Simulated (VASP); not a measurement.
# NbSiAs (P1) in VASP: single point with PBEsol

Aim: the single point of NbSiAs with PBEsol.

Program: VASP 6.6.1. These are calculated values, not measurements. Logs are shortened: lines on timing, memory, paths and dates and some standing lists are left out, and cuts for length are marked.

## Step 1: The cell of the first run

The typed cell holds 24 atoms: a = 7.012 Å, b = 7.012 Å, c = 7.906 Å, α = 90.00°, β = 90.00°, γ = 90.00°.

## Step 2: Single point, PBEsol

INCAR

```
  ALGO = Normal
  EDIFF = 1E-7
  ENCUT = 520
  GGA = PS
  ISIF = 2
  ISMEAR = -1
  LASPH = T
  LCHARG = T
  LELF = T
  LREAL = Auto
  LVHAR = T
  LWAVE = F
  NBANDS = 106
  NELM = 60
  PREC = Accurate
  SIGMA = 0.146
```

KPOINTS

```
k-points
0
Gamma
  2 2 2
```

POSCAR

```
NbSiAs
1.0
    7.0121153160      0.0000000000      0.0000000000
    0.0000000000      7.0121153160      0.0000000000
    0.0000000000      0.0000000000      7.9059200136
Nb Si As
8 8 8
Direct
    0.2573018153      0.0122091546      0.2667546593
   -0.0162460249      0.2523145899      0.7421343740
    0.2406413648      0.4890166299      0.2361506310
    0.0054390149      0.7469420801      0.7447177545
    0.7438917880     -0.0070483724      0.2422205128
    0.5103952001      0.2420067160      0.7453408319
    0.7646656905      0.4947023607      0.2556639830
    0.5016658799      0.7462969110      0.7469691054
    0.0084366838     -0.0043543209     -0.0047002752
    0.2614741654      0.2495954389     -0.0010968995
    0.0005309382      0.5105077197      0.0162594612
    0.2534288043      0.7502435090      0.0024637234
    0.5086181329      0.0178859010     -0.0055073919
    0.7283850550      0.2437635325      0.0260240427
    0.4938138984      0.4805220462     -0.0063720604
    0.7527058187      0.7481768002      0.0102561119
    0.2413562704      0.0023708965      0.6106478426
    0.0058518718      0.2666112743      0.4051872514
    0.2482764361      0.4735840542      0.6166387962
    0.0122845955      0.7512643136      0.3762720841
    0.7478677637      0.0014733072      0.6233437717
    0.5140629949      0.2593287358      0.3799709578
    0.7494823977      0.4858225865      0.6050626609
    0.4873714772      0.7599819398      0.3935869569
```

Potentials or basis: VASP PAW PBE potentials, release 64 (Nb_sv, Si, As).

Launch:

```console
> cat potpaw_PBE.64/Nb_sv/POTCAR potpaw_PBE.64/Si/POTCAR potpaw_PBE.64/As/POTCAR > POTCAR
> mpirun -np 1 vasp_std > vasp.out
```

OUTCAR:

```text
EDIFF = 1E-7
   ENCUT = 520
   GGA = PS
   ISIF = 2
   ISMEAR = -1
   LASPH = T
   LREAL = Auto
   NELM = 60
   PREC = Accurate

 ion  position               nearest neighbor table
   1  0.257  0.012  0.267-  24 2.60  22 2.65  20 2.66  10 2.69  17 2.72  18 2.74   9 2.77  13 2.78
                            12 2.78
   2  0.984  0.252  0.742-  23 2.56  21 2.59  19 2.61  18 2.67   9 2.70  17 2.72  10 2.81  11 2.83
                            14 2.87
   3  0.241  0.489  0.236-  11 2.42  10 2.52  12 2.60  15 2.61  18 2.63  20 2.68  22 2.75  24 2.86

   4  0.005  0.747  0.745-   9 2.64  17 2.66  12 2.68  11 2.71  21 2.71  16 2.75  19 2.76  23 2.79
                            20 2.91
   5  0.744  0.993  0.242-  14 2.45  16 2.51  13 2.57   9 2.69  22 2.70  24 2.71  20 2.75  18 2.95

   6  0.510  0.242  0.745-  13 2.52  21 2.56  15 2.58  23 2.64  19 2.66  10 2.66  14 2.69  17 2.74
                            22 2.89
   7  0.765  0.495  0.256-  11 2.52  14 2.54  22 2.60  18 2.61  16 2.63  20 2.68  23 2.77  15 2.81
                            24 2.90
   8  0.502  0.746  0.747-  12 2.67  21 2.67  15 2.70  16 2.73  13 2.73  23 2.76  17 2.78  24 2.80
                            19 2.81
   9  0.008  0.996  0.995-  12 2.43  16 2.50  10 2.51  14 2.63   4 2.64   5 2.69   2 2.70   1 2.77
[... 9 lines left out ...]
  14  0.728  0.244  0.026-  13 2.22  15 2.35   5 2.45   7 2.54   9 2.63  11 2.67   6 2.69   2 2.87

  15  0.494  0.481  0.994-  10 2.30  14 2.35  12 2.53   6 2.58   3 2.61  16 2.61   8 2.70   7 2.81

  16  0.753  0.748  0.010-  11 2.41   9 2.50   5 2.51  13 2.55  15 2.61   7 2.63   8 2.73   4 2.75

  17  0.241  0.002  0.611-   4 2.66   1 2.72   2 2.72   6 2.74   8 2.78
  18  0.006  0.267  0.405-   7 2.61   3 2.63   2 2.67   1 2.74  19 2.79  23 2.84   5 2.95
  19  0.248  0.474  0.617-   2 2.61   6 2.66   4 2.76  18 2.79   8 2.81
  20  0.012  0.751  0.376-   1 2.66   7 2.68   3 2.68   5 2.75   4 2.91
  21  0.748  0.001  0.623-   6 2.56   2 2.59   8 2.67   4 2.71
  22  0.514  0.259  0.380-   7 2.60   1 2.65   5 2.70   3 2.75   6 2.89  23 2.90
  23  0.749  0.486  0.605-   2 2.56   6 2.64   8 2.76   7 2.77   4 2.79  18 2.84  22 2.90
  24  0.487  0.760  0.394-   1 2.60   5 2.71   8 2.80   3 2.86   7 2.90

  LATTYP: Found a simple tetragonal cell.
 ALAT       =     7.0121153160
 C/A-ratio  =     1.1274657728

  Lattice vectors:

 A1 = (   7.0121153160,   0.0000000000,   0.0000000000)
 A2 = (   0.0000000000,   7.0121153160,   0.0000000000)
 A3 = (   0.0000000000,   0.0000000000,   7.9059200136)

Analysis of symmetry for initial positions (statically):
=====================================================================
 Subroutine PRICEL returns:
 Original cell was already a primitive cell.

 Routine SETGRP: Setting up the symmetry group for a
 simple tetragonal supercell.

 Subroutine GETGRP returns: Found  1 space group operations
 (whereof  1 operations were pure point group operations)
 out of a pool of 16 trial point group operations.

The static configuration has the point symmetry C_1 .

Analysis of symmetry for dynamics (positions and initial velocities):
=====================================================================
 Subroutine PRICEL returns:
 Original cell was already a primitive cell.

 Routine SETGRP: Setting up the symmetry group for a
 simple tetragonal supercell.

 Subroutine GETGRP returns: Found  1 space group operations
 (whereof  1 operations were pure point group operations)
 out of a pool of 16 trial point group operations.

The dynamic configuration has the point symmetry C_1 .

 Subroutine INISYM returns: Found  1 space group operations
 (whereof  1 operations are pure point group operations),
 and found     1 'primitive' translations

----------------------------------------------------------------------------------------

                                     Primitive cell

  volume of cell :     388.7322

  direct lattice vectors                    reciprocal lattice vectors
     7.012115316  0.000000000  0.000000000     0.142610319  0.000000000  0.000000000
     0.000000000  7.012115316  0.000000000     0.000000000  0.142610319  0.000000000
     0.000000000  0.000000000  7.905920014     0.000000000  0.000000000  0.126487493

  length of vectors
     7.012115316  7.012115316  7.905920014     0.142610319  0.142610319  0.126487493

  position of ions in fractional coordinates (direct lattice)
     0.257301815  0.012209155  0.266754659
     0.983753975  0.252314590  0.742134374
     0.240641365  0.489016630  0.236150631
     0.005439015  0.746942080  0.744717755
     0.743891788  0.992951628  0.242220513
     0.510395200  0.242006716  0.745340832
[... 16 lines left out ...]
     0.749482398  0.485822586  0.605062661
     0.487371477  0.759981940  0.393586957

  ion indices of the primitive-cell ions
   primitive index   ion index
                 1           1
                 2           2
                 3           3
                 4           4
                 5           5
                 6           6
[... 16 lines left out ...]
                23          23
                24          24

----------------------------------------------------------------------------------------

 KPOINTS: k-points

Automatic generation of k-mesh.
 Grid dimensions read from file:
 generate k-points for:    2    2    2

 Generating k-lattice:

  Cartesian coordinates                     Fractional coordinates (reciprocal lattice)
     0.071305159  0.000000000  0.000000000     0.500000000  0.000000000  0.000000000
     0.000000000  0.071305159  0.000000000     0.000000000  0.500000000  0.000000000
     0.000000000  0.000000000  0.063243746     0.000000000  0.000000000  0.500000000

  Length of vectors
     0.071305159  0.071305159  0.063243746

  Shift w.r.t. Gamma in fractional coordinates (k-lattice)
     0.000000000  0.000000000  0.000000000

 Subroutine IBZKPT returns following result:
 ===========================================

 Found      8 irreducible k-points:

 Following reciprocal coordinates:
            Coordinates               Weight
  0.000000  0.000000  0.000000      1.000000
  0.500000  0.000000  0.000000      1.000000
  0.000000  0.500000  0.000000      1.000000
  0.500000  0.500000  0.000000      1.000000
  0.000000  0.000000  0.500000      1.000000
  0.500000  0.000000  0.500000      1.000000
  0.000000  0.500000  0.500000      1.000000
  0.500000  0.500000  0.500000      1.000000
   k-points           NKPTS =      8   k-points in BZ     NKDIM =      8   number of bands    NBANDS=    106
   number of dos      NEDOS =    301   number of ions     NIONS =     24
   total plane-waves  NPLWV = 174960
   dimension x,y,z NGX =    54 NGY =   54 NGZ =   60
   dimension x,y,z NGXF=   108 NGYF=  108 NGZF=  120
   ions per type =               8   8   8
   NGX,Y,Z   is equivalent  to a cutoff of  12.80, 12.80, 12.62 a.u.
   NGXF,Y,Z  is equivalent  to a cutoff of  25.61, 25.61, 25.23 a.u.
 SYSTEM =  unknown system
   PREC   = accura    normal or accurate (medium, high low for compatibility)
   ISTART =      0    job   : 0-new  1-cont  2-samecut
   ICHARG =      2    charge: 1-file 2-atom 10-const
   ISPIN  =      1    spin polarized calculation?
   LNONCOLLINEAR =      F non collinear calculations
   LSORBIT =      F    spin-orbit coupling
   LASPH  =      T    aspherical Exc in radial PAW
   ENCUT  =  520.0 eV  38.22 Ry    6.18 a.u.  13.04 13.04 14.70*2*pi/ulx,y,z
   NELM   =     60;   NELMIN=  2; NELMDL= -5     # of ELM steps
   EDIFF  = 0.1E-06   stopping-criterion for ELM
   LREAL  =      T    real-space projection
   EDIFFG = 0.1E-05   stopping-criterion for IOM
   NSW    =      0    number of steps for IOM
   IBRION =     -1    ionic relax: 0-MD 1-quasi-New 2-CG
   NFREE  =      0    steps in history (QN), initial steepest desc. (CG)
   ISIF   =      2    stress and relaxation
   ISYM   =      2    0-nonsym 1-usesym 2-fastsym
   POTIM  = 0.5000    time-step for ionic-motion
   TEBEG  =    0.0;   TEEND  =   0.0 temperature during run
   PSTRESS=    0.0 pullay stress
   NELECT =     176.0000    total number of electrons
   NUPDOWN=      -1.0000    fix difference up-down
   EMIN   =  10.00;   EMAX   =-10.00  energy-range for DOS
   EFERMI =   0.00;   METHOD = LEGACY
   ISMEAR =    -1;   SIGMA  =   0.15  broadening in eV -4-tet -1-fermi 0-gaus
   EFERMI_NEDOS =   21; number of points for ismear=-14 and -15
   IALGO  =     38    algorithm
   IMIX   =      4    mixing-type and parameters
     AMIX     =   0.40;   BMIX     =  1.00
     AMIX_MAG =   1.60;   BMIX_MAG =  1.00
  volume/ion in A,a.u.               =      16.20       109.30
  Fermi-wavevector in a.u.,A,eV,Ry     =   1.257078  2.375533 21.500539  1.580245
  Thomas-Fermi vector in A             =   2.390755
   LORBIT       =      0    0 simple, 1 ext, 2 COOP (PROOUT), +10 PAW based schemes
   GGA     = PS    functional components
   LHFCALC =     F    Hartree Fock is set to
   AEXX    =    0.0000 exact exchange contribution
   IVDW    =     0    specifies the selected vdW correction
   LEPSILON=     F    determine dielectric tensor
   LRPA    =     F    only Hartree local field effects (RPA)
 non-spin polarized calculation
  energy-cutoff  :      520.00
  volume of cell :      388.73
 maximum number of plane-waves:     10532
 NGX is ok and might be reduce to    54
   NGX = 27   NGY = 27   NGZ = 29

 number of electron     175.9999998 magnetization

 Free energy of the ion-electron system (eV)
  ---------------------------------------------------
  ext. energy  EPLUGINS =         0.00000000
  ---------------------------------------------------
  free energy    TOTEN  =      -188.22455787 eV

  energy without entropy =     -187.69578885  energy(sigma->0) =     -187.96017336

 E-fermi :   9.9531     XC(G=0): -11.7919

 val. band max:        9.9429859808   @ k =   0.0000   0.5000   0.5000
 cond. band min:      10.0080887550   @ k =   0.5000   0.0000   0.5000
 fundamental gap:      0.0651027742
 Fermi energy:         9.9530922128

 k-point     1 :       0.0000    0.0000    0.0000
  band No.  band energies     occupation
      1     -45.1443      2.00000
      2     -45.1302      2.00000
      3     -45.1161      2.00000
      4     -45.0366      2.00000
      5     -45.0055      2.00000
      6     -44.9849      2.00000
[... 813 lines left out ...]
     99      11.6020      0.00002
    100      11.6204      0.00002
 [bands above 100 left out]

------------------------ aborting loop because EDIFF is reached ----------------------------------------

  FORCE on cell =-STRESS in cart. coord.  units (eV):
  Direction    XX          YY          ZZ          XY          YZ          ZX
  --------------------------------------------------------------------------------------
  -------------------------------------------------------------------------------------
  Total       -0.5346102      0.7981882     -0.9231716      0.9904330     -2.7177948     -0.0334025
  in kB       -2.2034200      3.2897689     -3.8048935      4.0821144    -11.2015141     -0.1376700
  external PRESSURE =      -0.9061815 kB  Pullay stress =       0.0000000 kB

 VOLUME and BASIS-vectors are now :
 -----------------------------------------------------------------------------
  energy-cutoff  :      520.00
  volume of cell :      388.73
      direct lattice vectors                 reciprocal lattice vectors
     7.012115316  0.000000000  0.000000000     0.142610319  0.000000000  0.000000000
     0.000000000  7.012115316  0.000000000     0.000000000  0.142610319  0.000000000
     0.000000000  0.000000000  7.905920014     0.000000000  0.000000000  0.126487493

 POSITION                                       TOTAL-FORCE (eV/Angst)
 -----------------------------------------------------------------------------------
      1.80423      0.08561      2.10894        -0.467418     -0.278801     -1.916124
      6.89820      1.76926      5.86726         1.194936     -0.618762      1.887087
      1.68740      3.42904      1.86699         1.876458      0.952105      3.189441
      0.03814      5.23764      5.88768        -0.383815     -0.170714      0.251893
      5.21626      6.96269      1.91498         0.964984      0.134185      2.751469
      3.57895      1.69698      5.89260        -1.115027      0.636628     -0.261440
[... 16 lines left out ...]
      5.25546      3.40664      4.78358        -0.194212      1.353257      0.464983
      3.41750      5.32908      3.11167         0.767316     -0.772842     -0.389649
 -----------------------------------------------------------------------------------
    total drift:                               -0.000377     -0.002399     -0.013670

  FREE ENERGIE OF THE ION-ELECTRON SYSTEM (eV)
  ---------------------------------------------------
  free  energy   TOTEN  =      -188.2245578689 eV

  energy  without entropy=     -187.6957888459  energy(sigma->0) =     -187.96017336
```

Run time: 15 min. Hardware: 1 thread of Intel Xeon Platinum 8259CL at 2.50GHz (Skylake/Cascade Lake), shared host; peak memory 0.54 GiB.

Results:

```
Free energy            : -188.2246 eV
Pressure               : -0.1 GPa
Largest force          : 3.821 eV/Å
Band gap on the k mesh : zero (bands 88 and 89 overlap by 0.26 eV)
```

Forces on the atoms (eV/Å):
```
Nb  -0.467 -0.279 -1.916
Nb   1.195 -0.619  1.887
Nb   1.876  0.952  3.189
Nb  -0.384 -0.171  0.252
Nb   0.965  0.134  2.751
Nb  -1.115  0.637 -0.261
Nb  -1.520  1.033  0.609
Nb  -0.235 -0.200  0.137
Si  -0.494  0.667  0.294
Si  -2.110 -0.672 -0.403
Si  -0.455 -1.144 -2.484
Si   0.487  0.311 -0.409
Si  -1.276 -3.061  0.270
Si   2.932  1.309 -1.999
Si   0.898  2.252  0.032
Si  -0.591 -0.208 -1.271
As   0.421 -0.313  0.399
As  -0.023 -1.335 -1.130
As   0.165  1.344 -0.183
As  -0.533  0.261  0.645
As   0.302 -1.052 -0.920
As  -0.611 -0.427  0.436
As  -0.194  1.353  0.465
As   0.767 -0.773 -0.390
```

Caveat: the k points lie up to 0.45 Å⁻¹ apart; the atoms stand as in a frame of molecular dynamics; the PAW data sets were made with another functional, which shifts forces and pressure a little.

The gap in the log of VASP goes by the Fermi energy; the results here count the filled bands.